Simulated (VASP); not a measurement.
# HfMo2 (Fd-3m) in VASP: single point with PBEsol

Aim: the single point of HfMo2 with PBEsol.

Program: VASP 6.6.1. These are calculated values, not measurements. Logs are shortened: lines on timing, memory, paths and dates and some standing lists are left out, and cuts for length are marked.

### 1 The cell of the first run

It takes space group Fd-3m (No. 227, cubic). Conventional cell: a = 7.555 Å, b = 7.555 Å, c = 7.555 Å, α = 90.00°, β = 90.00°, γ = 90.00°. Hf (site symmetry -43m) has 12 Mo at 3.13 Å and 4 Hf at 3.27 Å within 4.1 Å. Within 3.5 Å of Mo (site symmetry -3m) lie 6 Mo at 2.67 Å and 6 Hf at 3.13 Å.

### 2 Single point, PBEsol

INCAR

```
SYSTEM = HfMo2
ALGO     = Normal         ! electronic algorithm
EDIFF    = 1E-6           ! SCF threshold, eV
ENCUT    = 500            ! plane-wave cutoff, eV
GGA      = PS             ! functional
GGA_COMPAT= .FALSE.      
ISIF     = 2              ! what is computed and relaxed
ISMEAR   = -1             ! smearing method
LASPH    = .TRUE.         ! aspherical terms in the spheres
LCHARG   = .TRUE.         ! write CHGCAR
LELF     = .TRUE.         ! ELF
LREAL    = .FALSE.        ! projectors in reciprocal space
LVHAR    = .TRUE.       
LWAVE    = .FALSE.        ! write WAVECAR
NBANDS   = 47             ! bands
NELM     = 120            ! most SCF steps
PREC     = Accurate       ! precision mode
SIGMA    = 0.1            ! smearing width, eV
```

KPOINTS

```
k-points
0
G
  4 4 4
  0 0 0
```

POSCAR

```
HfMo2
1.0
    5.3421920000      0.0000000000      0.0000000000
    2.6710960000      4.6264739839      0.0000000000
    2.6710960000      1.5421579946      4.3618815027
Hf Mo
2 4
Direct
    0.0000000000      0.0000000000      0.0000000000
    0.2500000000      0.2500000000      0.2500000000
    0.6250000000      0.6250000000      0.6250000000
    0.1250000000      0.6250000000      0.6250000000
    0.6250000000      0.6250000000      0.1250000000
    0.6250000000      0.1250000000      0.6250000000
```

Potentials or basis: VASP PAW PBE potentials, release 64 (Hf_pv, Mo_sv).

The run is started by

```console
$ cat potpaw_PBE.64/Hf_pv/POTCAR potpaw_PBE.64/Mo_sv/POTCAR > POTCAR
$ mpirun -np 1 vasp_std > vasp.out
```

OUTCAR:

```text
SYSTEM = HfMo2
   EDIFF = 1E-6
   ENCUT = 500
   GGA = PS
   ISIF = 2
   ISMEAR = -1
   LASPH = .TRUE.
   LREAL = .FALSE.
   NELM = 120
   PREC = Accurate

 ion  position               nearest neighbor table
   1  0.000  0.000  0.000-   5 3.13   3 3.13   4 3.13   5 3.13   5 3.13   6 3.13   6 3.13   6 3.13
                             4 3.13   3 3.13   3 3.13   4 3.13   2 3.27   2 3.27   2 3.27   2 3.27
   2  0.250  0.250  0.250-   5 3.13   4 3.13   3 3.13   5 3.13   5 3.13   6 3.13   6 3.13   6 3.13
                             3 3.13   4 3.13   4 3.13   3 3.13   1 3.27   1 3.27   1 3.27   1 3.27
   3  0.625  0.625  0.625-   4 2.67   4 2.67   6 2.67   6 2.67   5 2.67   5 2.67   1 3.13   2 3.13
                             1 3.13   2 3.13   1 3.13   2 3.13
   4  0.125  0.625  0.625-   3 2.67   3 2.67   6 2.67   6 2.67   5 2.67   5 2.67   1 3.13   2 3.13
                             2 3.13   1 3.13   2 3.13   1 3.13
   5  0.625  0.625  0.125-   3 2.67   3 2.67   4 2.67   4 2.67   6 2.67   6 2.67   2 3.13   1 3.13
                             1 3.13   2 3.13   1 3.13   2 3.13
   6  0.625  0.125  0.625-   3 2.67   3 2.67   4 2.67   4 2.67   5 2.67   5 2.67   1 3.13   2 3.13
                             1 3.13   2 3.13   2 3.13   1 3.13

  LATTYP: Found a face centered cubic cell.
 ALAT       =     7.5550003792

  Lattice vectors:

 A1 = (   5.3421920000,   0.0000000000,   0.0000000000)
 A2 = (   2.6710960000,   4.6264739839,   0.0000000000)
 A3 = (   2.6710960000,   1.5421579946,   4.3618815027)

Analysis of symmetry for initial positions (statically):
=====================================================================
 Subroutine PRICEL returns:
 Original cell was already a primitive cell.

 Routine SETGRP: Setting up the symmetry group for a
 face centered cubic supercell.

 Subroutine GETGRP returns: Found 48 space group operations
 (whereof 24 operations were pure point group operations)
 out of a pool of 48 trial point group operations.

The static configuration has the point symmetry T_d .
 The point group associated with its full space group is O_h .

Analysis of symmetry for dynamics (positions and initial velocities):
=====================================================================
 Subroutine PRICEL returns:
 Original cell was already a primitive cell.

 Routine SETGRP: Setting up the symmetry group for a
 face centered cubic supercell.

 Subroutine GETGRP returns: Found 48 space group operations
 (whereof 24 operations were pure point group operations)
 out of a pool of 48 trial point group operations.

The dynamic configuration has the point symmetry T_d .
 The point group associated with its full space group is O_h .

 Subroutine INISYM returns: Found 48 space group operations
 (whereof 24 operations are pure point group operations),
 and found     1 'primitive' translations

----------------------------------------------------------------------------------------

                                     Primitive cell

  volume of cell :     107.8061

  direct lattice vectors                    reciprocal lattice vectors
     5.342192000  0.000000000  0.000000000     0.187189079 -0.108073665 -0.076419621
     2.671096000  4.626473984  0.000000000     0.000000000  0.216147330 -0.076419621
     2.671096000  1.542157995  4.361881503     0.000000000  0.000000000  0.229258864

  length of vectors
     5.342192000  5.342192000  5.342192000     0.229258864  0.229258864  0.229258864

  position of ions in fractional coordinates (direct lattice)
     0.000000000  0.000000000  0.000000000
     0.250000000  0.250000000  0.250000000
     0.625000000  0.625000000  0.625000000
     0.125000000  0.625000000  0.625000000
     0.625000000  0.625000000  0.125000000
     0.625000000  0.125000000  0.625000000

  ion indices of the primitive-cell ions
   primitive index   ion index
                 1           1
                 2           2
                 3           3
                 4           4
                 5           5
                 6           6

----------------------------------------------------------------------------------------

 KPOINTS: k-points

Automatic generation of k-mesh.
 Grid dimensions read from file:
 generate k-points for:    4    4    4

 Generating k-lattice:

  Cartesian coordinates                     Fractional coordinates (reciprocal lattice)
     0.046797270 -0.027018416 -0.019104905     0.250000000  0.000000000  0.000000000
     0.000000000  0.054036833 -0.019104905     0.000000000  0.250000000  0.000000000
     0.000000000  0.000000000  0.057314716     0.000000000  0.000000000  0.250000000

  Length of vectors
     0.057314716  0.057314716  0.057314716

  Shift w.r.t. Gamma in fractional coordinates (k-lattice)
     0.000000000  0.000000000  0.000000000

 Subroutine IBZKPT returns following result:
 ===========================================

 Found      8 irreducible k-points:

 Following reciprocal coordinates:
            Coordinates               Weight
  0.000000  0.000000  0.000000      1.000000
  0.250000 -0.000000 -0.000000      8.000000
  0.500000 -0.000000 -0.000000      4.000000
  0.250000  0.250000 -0.000000      6.000000
  0.500000  0.250000  0.000000     24.000000
 -0.250000  0.250000  0.000000     12.000000
  0.500000  0.500000 -0.000000      3.000000
 -0.250000  0.500000  0.250000      6.000000
   k-points           NKPTS =      8   k-points in BZ     NKDIM =      8   number of bands    NBANDS=     47
   number of dos      NEDOS =    301   number of ions     NIONS =      6
   total plane-waves  NPLWV =  64000
   dimension x,y,z NGX =    40 NGY =   40 NGZ =   40
   dimension x,y,z NGXF=    80 NGYF=   80 NGZF=   80
   ions per type =               2   4
   NGX,Y,Z   is equivalent  to a cutoff of  12.45, 12.45, 12.45 a.u.
   NGXF,Y,Z  is equivalent  to a cutoff of  24.90, 24.90, 24.90 a.u.
 SYSTEM =  HfMo2
   PREC   = accura    normal or accurate (medium, high low for compatibility)
   ISTART =      0    job   : 0-new  1-cont  2-samecut
   ICHARG =      2    charge: 1-file 2-atom 10-const
   ISPIN  =      1    spin polarized calculation?
   LNONCOLLINEAR =      F non collinear calculations
   LSORBIT =      F    spin-orbit coupling
   LASPH  =      T    aspherical Exc in radial PAW
   ENCUT  =  500.0 eV  36.75 Ry    6.06 a.u.   9.74  9.74  9.74*2*pi/ulx,y,z
   NELM   =    120;   NELMIN=  2; NELMDL= -5     # of ELM steps
   EDIFF  = 0.1E-05   stopping-criterion for ELM
   LREAL  =      F    real-space projection
   EDIFFG = 0.1E-04   stopping-criterion for IOM
   NSW    =      0    number of steps for IOM
   IBRION =     -1    ionic relax: 0-MD 1-quasi-New 2-CG
   NFREE  =      0    steps in history (QN), initial steepest desc. (CG)
   ISIF   =      2    stress and relaxation
   ISYM   =      2    0-nonsym 1-usesym 2-fastsym
   POTIM  = 0.5000    time-step for ionic-motion
   TEBEG  =    0.0;   TEEND  =   0.0 temperature during run
   PSTRESS=    0.0 pullay stress
   NELECT =      76.0000    total number of electrons
   NUPDOWN=      -1.0000    fix difference up-down
   EMIN   =  10.00;   EMAX   =-10.00  energy-range for DOS
   EFERMI =   0.00;   METHOD = LEGACY
   ISMEAR =    -1;   SIGMA  =   0.10  broadening in eV -4-tet -1-fermi 0-gaus
   EFERMI_NEDOS =   21; number of points for ismear=-14 and -15
   IALGO  =     38    algorithm
   IMIX   =      4    mixing-type and parameters
     AMIX     =   0.40;   BMIX     =  1.00
     AMIX_MAG =   1.60;   BMIX_MAG =  1.00
  volume/ion in A,a.u.               =      17.97       121.25
  Fermi-wavevector in a.u.,A,eV,Ry     =   1.457018  2.753364 28.883821  2.122901
  Thomas-Fermi vector in A             =   2.573868
   LORBIT       =      0    0 simple, 1 ext, 2 COOP (PROOUT), +10 PAW based schemes
   GGA     = PS    functional components
   LHFCALC =     F    Hartree Fock is set to
   AEXX    =    0.0000 exact exchange contribution
   IVDW    =     0    specifies the selected vdW correction
   LEPSILON=     F    determine dielectric tensor
   LRPA    =     F    only Hartree local field effects (RPA)
 non-spin polarized calculation
  energy-cutoff  :      500.00
  volume of cell :      107.81
 maximum number of plane-waves:      2764
 NGX is ok and might be reduce to    40
   NGX = 19   NGY = 19   NGZ = 19

 number of electron      75.9999990 magnetization

 Free energy of the ion-electron system (eV)
  ---------------------------------------------------
  ext. energy  EPLUGINS =         0.00000000
  ---------------------------------------------------
  free energy    TOTEN  =       -69.17470738 eV

  energy without entropy =      -69.10033493  energy(sigma->0) =      -69.13752116

 E-fermi :   8.7655     XC(G=0): -12.6131

 val. band max:        8.5784080910   @ k =  -0.2500   0.5000   0.2500
 cond. band min:       8.9810880016   @ k =   0.5000   0.2500   0.0000
 fundamental gap:      0.4026799106
 Fermi energy:         8.7654601759

 k-point     1 :       0.0000    0.0000    0.0000
  band No.  band energies     occupation
      1     -51.8803      2.00000
      2     -51.5892      2.00000
      3     -51.5892      2.00000
      4     -51.5892      2.00000
      5     -27.0792      2.00000
      6     -26.2849      2.00000
[... 39 lines left out ...]
     46      11.7720      0.00000
     47      12.3229      0.00000

 k-point     2 :       0.2500   -0.0000   -0.0000
  band No.  band energies     occupation
      1     -51.8506      2.00000
      2     -51.6206      2.00000
      3     -51.5893      2.00000
      4     -51.5893      2.00000
      5     -26.9315      2.00000
      6     -26.2266      2.00000
[... 39 lines left out ...]
     46      10.8245      0.00000
     47      12.0121      0.00000

 k-point     3 :       0.5000   -0.0000   -0.0000
  band No.  band energies     occupation
      1     -51.8091      2.00000
      2     -51.6639      2.00000
      3     -51.5895      2.00000
      4     -51.5895      2.00000
      5     -26.7677      2.00000
      6     -26.1724      2.00000
[... 39 lines left out ...]
     46      10.8902      0.00000
     47      11.0181      0.00000

 k-point     4 :       0.2500    0.2500   -0.0000
  band No.  band energies     occupation
      1     -51.8388      2.00000
      2     -51.6329      2.00000
      3     -51.5895      2.00000
      4     -51.5895      2.00000
      5     -26.8652      2.00000
      6     -26.2911      2.00000
[... 39 lines left out ...]
     46      11.2499      0.00000
     47      11.7722      0.00000

 k-point     5 :       0.5000    0.2500    0.0000
  band No.  band energies     occupation
      1     -51.7881      2.00000
      2     -51.6853      2.00000
      3     -51.5896      2.00000
      4     -51.5896      2.00000
      5     -26.6407      2.00000
      6     -26.2510      2.00000
[... 39 lines left out ...]
     46      11.4736      0.00000
     47      11.5799      0.00000

 k-point     6 :      -0.2500    0.2500    0.0000
  band No.  band energies     occupation
      1     -51.8091      2.00000
      2     -51.6637      2.00000
      3     -51.5896      2.00000
      4     -51.5895      2.00000
      5     -26.7340      2.00000
      6     -26.2081      2.00000
[... 39 lines left out ...]
     46      11.3163      0.00000
     47      11.9522      0.00000

 k-point     7 :       0.5000    0.5000   -0.0000
  band No.  band energies     occupation
      1     -51.7369      2.00000
      2     -51.7369      2.00000
      3     -51.5897      2.00000
      4     -51.5897      2.00000
      5     -26.4358      2.00000
      6     -26.4358      2.00000
[... 39 lines left out ...]
     46      10.5565      0.00000
     47      12.0199      0.00000

 k-point     8 :      -0.2500    0.5000    0.2500
  band No.  band energies     occupation
      1     -51.7369      2.00000
      2     -51.7369      2.00000
      3     -51.5897      2.00000
      4     -51.5897      2.00000
      5     -26.4025      2.00000
      6     -26.4025      2.00000
[... 39 lines left out ...]
     46      11.2417      0.00000
     47      11.9021      0.00000

------------------------ aborting loop because EDIFF is reached ----------------------------------------

  FORCE on cell =-STRESS in cart. coord.  units (eV):
  Direction    XX          YY          ZZ          XY          YZ          ZX
  --------------------------------------------------------------------------------------
  -------------------------------------------------------------------------------------
  Total       -3.2510741     -3.2510741     -3.2510741     -0.0000000      0.0000000      0.0000000
  in kB      -48.3163337    -48.3163337    -48.3163337     -0.0000000      0.0000000      0.0000000
  external PRESSURE =     -48.3163337 kB  Pullay stress =       0.0000000 kB

 VOLUME and BASIS-vectors are now :
 -----------------------------------------------------------------------------
  energy-cutoff  :      500.00
  volume of cell :      107.81
      direct lattice vectors                 reciprocal lattice vectors
     5.342192000  0.000000000  0.000000000     0.187189079 -0.108073665 -0.076419621
     2.671096000  4.626473984  0.000000000     0.000000000  0.216147330 -0.076419621
     2.671096000  1.542157995  4.361881503     0.000000000  0.000000000  0.229258864

 POSITION                                       TOTAL-FORCE (eV/Angst)
 -----------------------------------------------------------------------------------
      0.00000      0.00000      0.00000         0.000000     -0.000000     -0.000000
      2.67110      1.54216      1.09047        -0.000000      0.000000      0.000000
      6.67774      3.85539      2.72618         0.000000      0.000000     -0.000000
      4.00664      3.85539      2.72618         0.000000      0.000000     -0.000000
      5.34219      3.08432      0.54524         0.000000      0.000000     -0.000000
      5.34219      1.54216      2.72618         0.000000      0.000000     -0.000000
 -----------------------------------------------------------------------------------
    total drift:                                0.000000      0.000000      0.000000

  FREE ENERGIE OF THE ION-ELECTRON SYSTEM (eV)
  ---------------------------------------------------
  free  energy   TOTEN  =       -69.1747073767 eV

  energy  without entropy=      -69.1003349350  energy(sigma->0) =      -69.13752116
```

It took 50 s on 1 thread of Intel Xeon (Emerald Rapids), shared host; peak memory 0.25 GiB.

What came out:

```
Free energy            : -69.1747 eV
Pressure               : -4.8 GPa
Band gap on the k mesh : zero (bands 38 and 39 overlap by 1.43 eV)
```

Levels at points of the mesh, in eV from the Fermi level:
```
           k point  band 35  band 36  band 37  band 38  band 39  band 40  band 41  band 42
(0.00, 0.00, 0.00)     0.38     0.38     0.38     0.92     0.92     0.92     1.43     1.43
(0.50, 0.00, 0.00)    -1.28    -1.07    -1.07    -0.77     1.51     1.51     1.57     1.57
(0.50, 0.50, 0.00)    -1.21    -1.21    -1.17    -1.17    -0.52    -0.52     1.44     1.44
```

Caveat: the k points lie up to 0.36 Å⁻¹ apart, too coarse for converged energies and pressures of a metal; the PAW data sets were made with another functional, which shifts forces and pressure a little; spin-orbit coupling is left out, which moves the levels of the heavy elements.

The gap in the log of VASP goes by the Fermi energy; the results here count the filled bands.